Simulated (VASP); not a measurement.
# BaSO4 (F-43m) in VASP: further runs, part 2 of 2

VASP 6.6.1.

### Step 3. Relaxation of cell and atoms, PBEsol

This run uses another cell than the first one, of 16.87 Å³/atom, 1.061 times its volume.

Input file INCAR:

```
SYSTEM = BaSO4
ALGO     = Normal         ! electronic algorithm
EDIFF    = 1E-7           ! SCF threshold, eV
EDIFFG   = -0.005         ! ionic threshold
ENCUT    = 600            ! plane-wave cutoff, eV
GGA      = PS             ! functional
IBRION   = 2              ! ionic algorithm
ISIF     = 3              ! what is computed and relaxed
ISMEAR   = 0              ! smearing method
LASPH    = .TRUE.         ! aspherical terms in the spheres
LCHARG   = .FALSE.        ! write CHGCAR
LREAL    = .FALSE.        ! projectors in reciprocal space
LWAVE    = .FALSE.        ! write WAVECAR
NELM     = 60             ! most SCF steps
NSW      = 100            ! ionic steps
PREC     = Accurate       ! precision mode
SIGMA    = 0.02           ! smearing width, eV
```

Input file KPOINTS:

```
k-points
0
G
  6 6 6
  0 0 0
```

Input file POSCAR:

```
BaSO4
1.0
    0.0000000000      3.6987800000      3.6987800000
    3.6987800000      0.0000000000      3.6987800000
    3.6987800000      3.6987800000      0.0000000000
Ba S O
1 1 4
Direct
    0.5000000000      0.5000000000      0.5000000000
    0.0000000000      0.0000000000      0.0000000000
    0.1163880000      0.1163880000      0.1163880000
    0.6508360000      0.1163880000      0.1163880000
    0.1163880000      0.6508360000      0.1163880000
    0.1163880000      0.1163880000      0.6508360000
```

Potentials or basis: VASP PAW PBE potentials, release 64 (Ba_sv, S, O).

On the command line:

```bash
> cat potpaw_PBE.64/Ba_sv/POTCAR potpaw_PBE.64/S/POTCAR potpaw_PBE.64/O/POTCAR > POTCAR
> mpirun -np 1 vasp_std > vasp.out
```

OUTCAR:

```text
SYSTEM = BaSO4
   EDIFF = 1E-7
   EDIFFG = -0.005
   ENCUT = 600
   GGA = PS
   IBRION = 2
   ISIF = 3
   ISMEAR = 0
   LASPH = .TRUE.
   LREAL = .FALSE.
   NELM = 60
   NSW = 100
   PREC = Accurate

 ion  position               nearest neighbor table
   1  0.500  0.500  0.500-   3 3.09   5 3.09   3 3.09   4 3.09   3 3.09   4 3.09   5 3.09   6 3.09
                             5 3.09   6 3.09   6 3.09   4 3.09   2 3.70   2 3.70   2 3.70   2 3.70
   2  0.000  0.000  0.000-   3 1.49   4 1.49   5 1.49   6 1.49   1 3.70   1 3.70   1 3.70   1 3.70
                             1 3.70   1 3.70
   3  0.116  0.116  0.116-   2 1.49   1 3.09   1 3.09   1 3.09
   4  0.651  0.116  0.116-   2 1.49   1 3.09   1 3.09   1 3.09
   5  0.116  0.651  0.116-   2 1.49   1 3.09   1 3.09   1 3.09
   6  0.116  0.116  0.651-   2 1.49   1 3.09   1 3.09   1 3.09

  LATTYP: Found a face centered cubic cell.
 ALAT       =     7.3975600000

  Lattice vectors:

 A1 = (   0.0000000000,   3.6987800000,   3.6987800000)
 A2 = (   3.6987800000,   0.0000000000,   3.6987800000)
 A3 = (   3.6987800000,   3.6987800000,   0.0000000000)

Analysis of symmetry for initial positions (statically):
=====================================================================
 Subroutine PRICEL returns:
 Original cell was already a primitive cell.

 Routine SETGRP: Setting up the symmetry group for a
 face centered cubic supercell.

 Subroutine GETGRP returns: Found 24 space group operations
 (whereof 24 operations were pure point group operations)
 out of a pool of 48 trial point group operations.

The static configuration has the point symmetry T_d .

Analysis of symmetry for dynamics (positions and initial velocities):
=====================================================================
 Subroutine PRICEL returns:
 Original cell was already a primitive cell.

 Routine SETGRP: Setting up the symmetry group for a
[... 112 lines left out ...]
   ISYM   =      2    0-nonsym 1-usesym 2-fastsym
   POTIM  = 0.5000    time-step for ionic-motion
   TEBEG  =    0.0;   TEEND  =   0.0 temperature during run
   PSTRESS=    0.0 pullay stress
   NELECT =      40.0000    total number of electrons
   NUPDOWN=      -1.0000    fix difference up-down
   EMIN   =  10.00;   EMAX   =-10.00  energy-range for DOS
   EFERMI =   0.00;   METHOD = LEGACY
   ISMEAR =     0;   SIGMA  =   0.02  broadening in eV -4-tet -1-fermi 0-gaus
   EFERMI_NEDOS =   21; number of points for ismear=-14 and -15
   IALGO  =     38    algorithm
   IMIX   =      4    mixing-type and parameters
     AMIX     =   0.40;   BMIX     =  1.00
     AMIX_MAG =   1.60;   BMIX_MAG =  1.00
  volume/ion in A,a.u.               =      16.87       113.83
  Fermi-wavevector in a.u.,A,eV,Ry     =   1.201415  2.270345 19.638617  1.443398
  Thomas-Fermi vector in A             =   2.337224
   LORBIT       =      0    0 simple, 1 ext, 2 COOP (PROOUT), +10 PAW based schemes
   GGA     = PS    functional components
   LHFCALC =     F    Hartree Fock is set to
   AEXX    =    0.0000 exact exchange contribution
   IVDW    =     0    specifies the selected vdW correction
   LEPSILON=     F    determine dielectric tensor
   LRPA    =     F    only Hartree local field effects (RPA)
 conjugate gradient relaxation of ions
 non-spin polarized calculation
 Gauss-broadening in eV      SIGMA  =   0.02
  energy-cutoff  :      600.00
  volume of cell :      101.21
 maximum number of plane-waves:      3399
 NGX is ok and might be reduce to    42
   NGX = 21   NGY = 21   NGZ = 21

--------------------------------------- Ionic step        1  -------------------------------------------

 number of electron      39.9999998 magnetization

 Free energy of the ion-electron system (eV)
  ---------------------------------------------------
  ext. energy  EPLUGINS =         0.00000000
  ---------------------------------------------------
  free energy    TOTEN  =       -40.39800102 eV

  energy without entropy =      -40.39800102  energy(sigma->0) =      -40.39800102

------------------------ aborting loop because EDIFF is reached ----------------------------------------

  FORCE on cell =-STRESS in cart. coord.  units (eV):
  Direction    XX          YY          ZZ          XY          YZ          ZX
  --------------------------------------------------------------------------------------
  -------------------------------------------------------------------------------------
  Total       -1.7213108     -1.7213108     -1.7213108      0.0000000      0.0000000     -0.0000000
  in kB      -27.2498660    -27.2498660    -27.2498660      0.0000000      0.0000000     -0.0000000
  external PRESSURE =     -27.2498660 kB  Pullay stress =       0.0000000 kB
[... 267 lines left out ...]
--------------------------------------- Ionic step        8  -------------------------------------------

 number of electron      39.9999999 magnetization

 Free energy of the ion-electron system (eV)
  ---------------------------------------------------
  ext. energy  EPLUGINS =         0.00000000
  ---------------------------------------------------
  free energy    TOTEN  =       -40.44403779 eV

  energy without entropy =      -40.44403779  energy(sigma->0) =      -40.44403779

 E-fermi :   1.2674     XC(G=0):  -9.2985

 val. band max:        1.1108497768   @ k =   0.5000   0.0000   0.0000
 cond. band min:       5.6477016867   @ k =   0.0000   0.0000   0.0000
 fundamental gap:      4.5368519098
 Fermi energy:         1.2673687760

 k-point     1 :       0.0000    0.0000    0.0000
  band No.  band energies     occupation
      1     -24.5246      2.00000
      2     -21.8467      2.00000
      3     -17.4281      2.00000
      4     -17.4281      2.00000
      5     -17.4281      2.00000
      6      -9.6204      2.00000
[... 454 lines left out ...]
  FREE ENERGIE OF THE ION-ELECTRON SYSTEM (eV)
  ---------------------------------------------------
  free  energy   TOTEN  =       -40.4440377937 eV

  energy  without entropy=      -40.4440377937  energy(sigma->0) =      -40.44403779

 reached required accuracy - stopping structural energy minimisation
```

OSZICAR:

```text
N       E                     dE             d eps       ncg     rms          rms(c)
DAV:   1     0.300800937798E+03    0.30080E+03   -0.22612E+04   768   0.170E+03
DAV:   2    -0.272255236728E+02   -0.32803E+03   -0.32340E+03  1016   0.334E+02
DAV:   3    -0.451912419609E+02   -0.17966E+02   -0.17941E+02   976   0.922E+01
[... 89 lines left out ...]
DAV:   5    -0.404440356987E+02   -0.10440E-05   -0.41659E-06  1064   0.118E-02    0.379E-03
DAV:   6    -0.404440367995E+02   -0.11008E-05   -0.54278E-07   872   0.450E-03    0.271E-03
DAV:   7    -0.404440375752E+02   -0.77577E-06   -0.20462E-07   760   0.283E-03    0.566E-04
DAV:   8    -0.404440378116E+02   -0.23641E-06   -0.28956E-08   640   0.110E-03    0.262E-04
DAV:   9    -0.404440377937E+02    0.17898E-07   -0.91102E-09   456   0.503E-04
   8 F= -.40444038E+02 E0= -.40444038E+02  d E =-.388305E-04
```

Run time: 8.2 min. Hardware: 1 thread of Intel Xeon 6975P-C, shared host; peak memory 0.3 GiB.

Results:

```
Free energy                            : -40.4440 eV
Relaxed volume                         : 15.93 Å³/atom
Relaxed cell                           : a = 5.132 Å, b = 5.132 Å, c = 5.132 Å, α = 60.00°, β = 60.00°, γ = 60.00°
Space group after relaxing (to 0.05 Å) : F-43m (No. 216)
Energy gained by relaxing              : 7.7 meV/atom
Ionic steps                            : 8
Pressure after relaxing                : 0.0 GPa
Band gap on the k mesh                 : 4.54 eV, indirect (least direct gap 4.55 eV)
```

Step by step:
```csv
step,energy change (eV),largest force (eV/Å),pressure (GPa),volume (Å³)
1,0.0000,0.1089,-2.72,101.21
2,0.0051,1.1814,2.49,97.06
3,-0.0178,0.4744,-0.40,99.23
4,-0.0439,0.1503,-0.06,96.49
5,-0.0460,0.0202,0.13,95.44
6,-0.0460,0.0294,0.12,95.51
7,-0.0458,0.0640,-0.29,95.79
8,-0.0460,0.0019,0.00,95.60
```

Final structure:
```
CELL_PARAMETERS angstrom
0.00000 3.62914 3.62914
3.62914 0.00000 3.62914
3.62914 3.62914 0.00000
ATOMIC_POSITIONS crystal
Ba 0.50000 0.50000 0.50000
S 0.00000 0.00000 0.00000
O 0.11810 0.11810 0.11810
O 0.64570 0.11810 0.11810
O 0.11810 0.64570 0.11810
O 0.11810 0.11810 0.64570
```

Caveat: the PAW data sets were made with another functional, which shifts forces and pressure a little; spin-orbit coupling is left out, which moves the levels of the heavy elements. Expect the measured gap to be larger: semilocal functionals such as PBEsol lack the derivative discontinuity.
